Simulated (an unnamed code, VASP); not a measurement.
# Cross-check of WS4 between VASP and the unnamed code, part 2 of 2

One calculation is typed for both programs; each brings its own data sets and cutoff. How far apart do they land?

VASP 6.6.1 and the unnamed code.

So far. Step 4 (Side by side): The forces differ by 21 meV/Å r.m.s., which is 29.5 % of the r.m.s. force of 0.07 eV/Å (both taken over all components).

**6. VASP: single point, LDA**

Level of this step: LDA, no spin polarisation; plane waves and PAW (S, W) (VASP).

With cell and atoms fixed, the geometry can't cause a difference; cores, projectors, grids and the points listed under the comparison can.

The input, INCAR:

```
SYSTEM = WS4
PREC = Normal
ENCUT = 350
EDIFF = 1E-06
NELM = 120
ISMEAR = 0
SIGMA = 0.05
LREAL = .FALSE.
ALGO = Normal
GGA = CA
NBANDS = 21
LASPH = .TRUE.
LORBIT = 11
LWAVE = .FALSE.
LCHARG = .FALSE.
KPAR = 4
IDIPOL = 3
LDIPOL = .TRUE.
DIPOL = 0.5 0.5 0.5
LVHAR = .TRUE.
LVACPOTAV = .TRUE.
```

The input, POSCAR:

```
WS4
1.0
    3.1835163551      0.0000000000      0.0000000000
   -1.5917581776      2.7570060369      0.0000000000
    0.0000000000      0.0000000000     45.7822321587
S W
4 1
Direct
    0.6666666700      0.3333333400      0.1638190100
    0.6666666700      0.3333333400      0.4659374000
    0.6666666700      0.3333333400      0.5340626000
    0.6666666700      0.3333333400      0.8361809900
    0.3333333300      0.6666666600      0.5000000000
```

The input, KPOINTS:

```
Automatic mesh
0
Gamma
9 9 1
0 0 0
```

The projector-augmented-wave data sets are S and W (PBE family, release 64).

Command:

```
$ mpirun -np 4 vasp_std
```

Numbers of over 12 decimals in the logs are rounded to 6 here.

Output:

```text
[banner, memory and clock lines left out]
running    4 mpi-ranks, on    1 nodes
[...]
|                                                                             |
|               ----> ADVICE to this user running VASP <----                  |
|                                                                             |
|     You enforced a specific xc type in the INCAR file but a different       |
|     [... a line on the potential file left out ...]
|     I HOPE YOU KNOW WHAT YOU ARE DOING!                                     |
|                                                                             |

 LDA part: xc-table for (Slater(with rela. corr.)+CA(PZ))
 , standard interpolation
 POSCAR, INCAR and KPOINTS ok, starting setup
[...]
entering main loop
       N       E                     dE             d eps       ncg     rms          rms(c)
DAV:   1     0.210957265190E+03    0.21096E+03   -0.80053E+03   512   0.753E+02
DAV:   2     0.500832832555E+00   -0.21046E+03   -0.20117E+03   777   0.173E+02
DAV:   3    -0.318553255120E+02   -0.32356E+02   -0.31875E+02   630   0.824E+01
DAV:   4    -0.328159623445E+02   -0.96064E+00   -0.95337E+00   694   0.178E+01
[...]
DAV:  46    -0.310728146489E+02   -0.68005E-05   -0.37126E-06   428   0.639E-03    0.130E-02
DAV:  47    -0.310728170866E+02   -0.24377E-05   -0.16519E-06   363   0.435E-03    0.696E-03
DAV:  48    -0.310728177990E+02   -0.71239E-06   -0.28068E-07   252   0.246E-03
 [... a notice as in an earlier step ...]

   1 F= -.31072818E+02 E0= -.31065446E+02  d E =-.147440E-01
```

OUTCAR, selected parts (step 6):

```text
  Total       -9.6252277     -9.6252277     -1.0357890      0.0000000      0.0000000      0.0000000
  in kB      -38.3777782    -38.3777782     -4.1299056      0.0000000      0.0000000      0.0000000
  external PRESSURE =     -26.9618207 kB  Pullay stress =       0.0000000 kB

 POSITION                                       TOTAL-FORCE (eV/Angst)
 -----------------------------------------------------------------------------------
      1.59176      0.91900      7.50000        -0.000000     -0.000000      0.001085
      1.59176      0.91900     21.33165         0.000000      0.000000      0.311978
      1.59176      0.91900     24.45058         0.000000     -0.000000     -0.311978
      1.59176      0.91900     38.28223        -0.000000      0.000000     -0.001085
     -0.00000      1.83800     22.89112        -0.000000      0.000000      0.000000
 -----------------------------------------------------------------------------------
    total drift:                               -0.000001     -0.000041     -0.000000

  FREE ENERGIE OF THE ION-ELECTRON SYSTEM (eV)
  ---------------------------------------------------
  free  energy   TOTEN  =       -31.0728177990 eV

  energy  without entropy=      -31.0580738152  energy(sigma->0) =      -31.06544581

[... 2 parts as in an earlier step ...]

[... 1 further part left out ...]
[key lines of the parts left out:]
E-fermi :  -4.1238
```

The PAW data sets were made with PBE, though LDA sets exist; this is a small mismatch.

**7. The unnamed code: single point, LDA**

The same cell, functional (in two slightly different forms), mesh and smearing now go to the unnamed code, which takes its cutoff from its data sets.

The input, input.yaml:

```yaml
crystal:
  lattice:
    - [3.1835163551, 0.0, 0.0]
    - [-1.5917581776, 2.7570060369, 0.0]
    - [0.0, 0.0, 45.7822321587]
  atoms:
    - { symbol: S, position: [0.66666667, 0.33333334, 0.16381901] }
    - { symbol: S, position: [0.66666667, 0.33333334, 0.4659374] }
    - { symbol: S, position: [0.66666667, 0.33333334, 0.5340626] }
    - { symbol: S, position: [0.66666667, 0.33333334, 0.83618099] }
    - { symbol: W, position: [0.33333333, 0.66666666, 0.5] }
hamiltonian:
  xc: lda
  pseudopotentials: { kind: paw }
kpoints:
  mp_grid: { grid: [9, 9, 1] }
scf:
  occupations: { method: gaussian, width: 0.05 }
  n_extra_bands: 5
efield:
  axis: 3
  dipole_correction: true
  ramp_width: 0.04
output:
  forces: true
  eigenvalues: true
  write_density: true
  write_potential: true
  elf: true
  volumetric_format: npy
```

Command:

```
$ dft run input.yaml --threads 2 --pin off --max-ram 4608MiB --backend cpu --events-out ev --progress --plain --runs-dir out
```

Output:

```text
[...]
Crystal: 5 atoms, lattice volume = 401.829 Å³
Basis set: ecut = 420 eV, 7881 PW (Γ)
Bands: 24, of which v1, the nominal top of the filled ones, is band 19 counted from 1 (18 counted from 0)
Symmetry: 6 space group operations
k-points: 12 of 81 (time reversal used)
[...]
k-point 1: bands = [... 15 lower, -4.6414, -3.4476, -2.2924, -2.2924, -1.7045, -1.7045, -0.6812, -0.5887, ... 1 higher]
  k-point 2: bands = [... 15 lower, -4.3517, -3.9909, -3.8718, -3.8718, -2.0768, -2.0768, -1.0163, -0.7184, ... 1 higher]
  k-point 11: bands = [... 15 lower, -5.4097, -5.4097, -5.4097, -3.3456, -3.1529, -3.1529, -1.5732, 0.0118, ... 1 higher]
[key lines of the parts left out:]
SCF converged after 10 iterations
Free energy (F): -13606.021424 eV
Fermi energy:    -3.300307 eV
Dipole field:    D = 0.000115 V/Å  (p = 0.000255 e·Å, saw-weighted, corrected)
Work function:   Φ+ = 7.1921 eV   Φ− = 7.1973 eV
```

The job ended after 13 s (2 threads of Arm Neoverse N1, shared host; peak memory 0.51 GiB; 25 s of CPU time).

**8. Differences**

What differs besides the data sets and the points named for the pairs above, as far as they apply: the two LDA forms differ slightly; the unnamed code makes its cores anew for this functional, VASP keeps those of its PBE data sets. Total energies have different zeros and are not compared.

The two programs side by side:

| quantity | unnamed code | VASP | difference |
| --- | --- | --- | --- |
| work function, lower of the two faces (eV) | 7.19 | 7.19 | 0.00 |
| work function, higher of the two faces (eV) | 7.20 | 7.19 | +0.01 |

Forces (eV/Å; atoms numbered as in POSCAR):

| atom | unnamed code x, y, z | VASP x, y, z |
| --- | --- | --- |
| S1 | 0.000, 0.000, 0.001 | 0.000, 0.000, 0.001 |
| S2 | 0.000, 0.000, 0.406 | 0.000, 0.000, 0.312 |
| S3 | 0.000, 0.000, -0.406 | 0.000, 0.000, -0.312 |
| S4 | 0.000, 0.000, -0.001 | 0.000, 0.000, -0.001 |
| W5 | 0.000, 0.000, 0.000 | 0.000, 0.000, 0.000 |

The forces differ by 34 meV/Å r.m.s., which is 30.1 % of the r.m.s. force of 0.11 eV/Å (both taken over all components).

**9. Further runs**

The difference is large enough to ask for its cause, so further runs change the set-up of one program at a time, as the table lists.

| run | r.m.s. force difference (meV/Å) |
| --- | --- |
| as above | 34 |
| cores kept as stored, as VASP does, whose cores stay as stored | 29 |

The further unnamed-code run took 13 s on 2 threads of Arm Neoverse N1, shared host.

**10. VASP: single point, PBE, spin-orbit coupling**

A single point gives forces, pressure and levels at one fixed geometry, so differences don't come from the geometry; what else differs is listed under the comparison.

INCAR, as its differences from that of step 6:

```diff
@@ -9,5 +9,10 @@
 ALGO = Normal
-GGA = CA
-NBANDS = 21
+GGA = PE
+LNONCOLLINEAR = .TRUE.
+MAGMOM = 0 0 0 0 0 0 0 0 0 0 0 0 0 0 0
+NBANDS = 42
+GGA_COMPAT = .FALSE.
 LASPH = .TRUE.
+LSORBIT = .TRUE.
+LMAXMIX = 4
 LORBIT = 11
```

POSCAR is that of step 6.

KPOINTS is that of step 6.

Command:

```
$ mpirun -np 4 vasp_ncl
```

Output:

```text
[... set-up lines as in an earlier step ...]
 entering main loop
       N       E                     dE             d eps       ncg     rms          rms(c)
DAV:   1     0.209849322034E+03    0.20985E+03   -0.79352E+03  1668   0.753E+02
DAV:   2     0.597586712787E+01   -0.20387E+03   -0.19180E+03  2392   0.180E+02
DAV:   3    -0.287134109029E+02   -0.34689E+02   -0.34150E+02  2008   0.838E+01
DAV:   4    -0.297807066231E+02   -0.10673E+01   -0.10568E+01  2070   0.185E+01
[...]
DAV:  65    -0.279864852630E+02    0.70192E-05   -0.22177E-07   910   0.217E-03    0.575E-03
DAV:  66    -0.279864808437E+02    0.44193E-05   -0.59449E-07  1166   0.380E-03    0.184E-03
DAV:  67    -0.279864811237E+02   -0.28001E-06   -0.18978E-07   798   0.219E-03
 [... a notice as in an earlier step ...]

   1 F= -.27986481E+02 E0= -.27979574E+02  d E =-.138150E-01  mag=     0.0000    -0.0000    -0.0000
```

OUTCAR, selected parts (step 10):

```text
  Total       -6.2597435     -6.2597435      0.5564264      0.0000000      0.0000000     -0.0000000
  in kB      -24.9588951    -24.9588951      2.2185876      0.0000000      0.0000000     -0.0000000
  external PRESSURE =     -15.8997342 kB  Pullay stress =       0.0000000 kB

 POSITION                                       TOTAL-FORCE (eV/Angst)
 -----------------------------------------------------------------------------------
      1.59176      0.91900      7.50000         0.000000      0.000000      0.001644
      1.59176      0.91900     21.33165         0.000000     -0.000000     -0.210313
      1.59176      0.91900     24.45058         0.000000     -0.000000      0.210313
      1.59176      0.91900     38.28223         0.000000      0.000000     -0.001644
     -0.00000      1.83800     22.89112        -0.000000     -0.000000      0.000000
 -----------------------------------------------------------------------------------
    total drift:                               -0.000001     -0.000040      0.000000

  FREE ENERGIE OF THE ION-ELECTRON SYSTEM (eV)
  ---------------------------------------------------
  free  energy   TOTEN  =       -27.9864811237 eV

  energy  without entropy=      -27.9726661562  energy(sigma->0) =      -27.97957364

 magnetization (x)
# of ion       s       p       d       tot
------------------------------------------
    1       -0.000   0.000   0.000  -0.000
    2        0.000  -0.000   0.000  -0.000
    3        0.000   0.000   0.000   0.000
    4        0.000   0.000   0.000   0.000
    5        0.000   0.000   0.000   0.000
--------------------------------------------------
tot          0.000   0.000   0.000   0.000

 magnetization (y)
# of ion       s       p       d       tot
------------------------------------------
    1        0.000   0.000   0.000   0.000
    2        0.000   0.000   0.000   0.000
    3        0.000   0.000   0.000   0.000
    4       -0.000   0.000   0.000   0.000
    5        0.000   0.000   0.000   0.000
--------------------------------------------------
tot         -0.000   0.000   0.000   0.000

 magnetization (z)
# of ion       s       p       d       tot
------------------------------------------
    1        0.000   0.000   0.000   0.000
    2       -0.000  -0.000   0.000  -0.000
    3        0.000   0.000   0.000   0.000
    4        0.000   0.000   0.000   0.000
    5        0.000   0.000   0.000   0.000
--------------------------------------------------
tot          0.000  -0.000   0.000  -0.000

[... 1 part as in an earlier step ...]

[... 2 further parts left out ...]
[key lines of the parts left out:]
E-fermi :  -3.8674
```

**11. The unnamed code: single point, PBE, spin-orbit coupling**

The same cell, functional, mesh and smearing now go to the unnamed code, which takes its cutoff from its data sets.

input.yaml, the sections that differ from step 7:

```yaml
hamiltonian:
  xc: pbe
  pseudopotentials: { kind: paw_fr }
magnetization:
  noncollinear: true
  spin_orbit: true
scf:
  occupations: { method: gaussian, width: 0.05 }
  n_extra_bands: 10
output:
  forces: true
  eigenvalues: true
# crystal, kpoints, efield: as in step 7
```

Command:

```
$ dft run input.yaml --threads 2 --pin off --max-ram 4608MiB --backend cpu --events-out ev --progress --plain --runs-dir out
```

Output:

```text
[...]
non-collinear run that drives no moment, with spin-orbit: no starting moment large enough to seed its density (crystal.atoms[].spin), no starting occupations that ask for one, no magnetisation constraint and no magnetic field, so the semilocal B_xc is pinned to zero
Crystal: 5 atoms, lattice volume = 401.829 Å³
[...]
k-point 1: bands = [... 34 lower, -2.0245, -2.0245, -2.0244, -2.0244, -1.4418, -1.4418, -1.4418, -1.4418, ... 6 higher]
  k-point 2: bands = [... 34 lower, -3.5849, -3.5849, -3.5845, -3.5845, -1.8126, -1.8126, -1.8126, -1.8126, ... 6 higher]
  k-point 11: bands = [... 34 lower, -5.0814, -5.0814, -3.4676, -3.0358, -2.9039, -2.9039, -2.9039, -2.9039, ... 6 higher]
[key lines of the parts left out:]
SCF converged after 13 iterations
Magnetization: |M| = 0.0000 μB,  M = (+0.0000, +0.0000, +0.0000) μB
Free energy (F): -14016.062380 eV
Fermi energy:    -3.036605 eV
Dipole field:    D = -0.000034 V/Å  (p = -0.000075 e·Å, saw-weighted, corrected)
Work function:   Φ+ = 7.0271 eV   Φ− = 7.0256 eV
```

It took 64 s on 2 threads; peak memory 1.3 GiB.

**12. Side by side**

What differs besides the data sets and the points named for the pairs above, as far as they apply: spin-orbit coupling enters by fully relativistic files in the unnamed code and inside the spheres in VASP; the data sets hold 38 valence electrons in the unnamed code (fully relativistic PAW (standard-fr) files) and 30 in VASP. Total energies have different zeros and are not compared.

Compared:

| quantity | unnamed code | VASP | difference |
| --- | --- | --- | --- |
| work function, lower of the two faces (eV) | 7.03 | 7.03 | 0.00 |
| work function, higher of the two faces (eV) | 7.03 | 7.03 | 0.00 |

Forces (eV/Å; atoms numbered as in POSCAR):

| atom | unnamed code x, y, z | VASP x, y, z |
| --- | --- | --- |
| S1 | 0.000, 0.000, 0.000 | 0.000, 0.000, 0.002 |
| S2 | 0.000, 0.000, -0.268 | 0.000, 0.000, -0.210 |
| S3 | 0.000, 0.000, 0.268 | 0.000, 0.000, 0.210 |
| S4 | 0.000, 0.000, 0.000 | 0.000, 0.000, -0.002 |
| W5 | 0.000, 0.000, 0.000 | 0.000, 0.000, 0.000 |

The forces differ by 21 meV/Å r.m.s., which is 27.3 % of the r.m.s. force of 0.08 eV/Å (both taken over all components).

**13. What moves the difference**

The difference is large enough to ask for its cause, so further runs change the set-up of one program at a time, as the table lists.

| run | r.m.s. force difference (meV/Å) |
| --- | --- |
| as above | 21 |
| norm-conserving potentials (cutoff 1007 eV) | 30 |

The further unnamed-code run took 4.5 min on 2 threads of Arm Neoverse N1, shared host.

**14. Outcome**

| Property | Result |
| --- | --- |
| r.m.s. force difference (single point, PBE) | 21 meV/Å |
| r.m.s. force difference (single point, LDA) | 34 meV/Å |
| r.m.s. force difference (single point, PBE, spin-orbit coupling) | 21 meV/Å |

In words: The r.m.s. force difference is 34 meV/Å (single point, LDA), beyond the 12 meV/Å picked in this series as the mark of a large difference. For single point, PBE: no further run halves the r.m.s. force difference; only the unnamed code's side was varied. For single point, LDA: no further run halves the r.m.s. force difference; only the unnamed code's side was varied. For single point, PBE, spin-orbit coupling: no further run halves the r.m.s. force difference; only the unnamed code's side was varied. 13 further runs on this material are not shown. Differences of this kind measure data sets and numerical settings, not the functional's error against experiment.

[Lines on the potential files, build, host, timing and source positions are cut from VASP's logs without a mark.]

[Logs are printed without paths, hosts, clocks, repeated set-up lines and the standing remarks that a program may print on its own settings, such as how far it seeks lower states.]

[Hosts, paths, dates, database ids (printed as entryN), source tags and the programs' standing remarks are cut or masked in the printed files.]
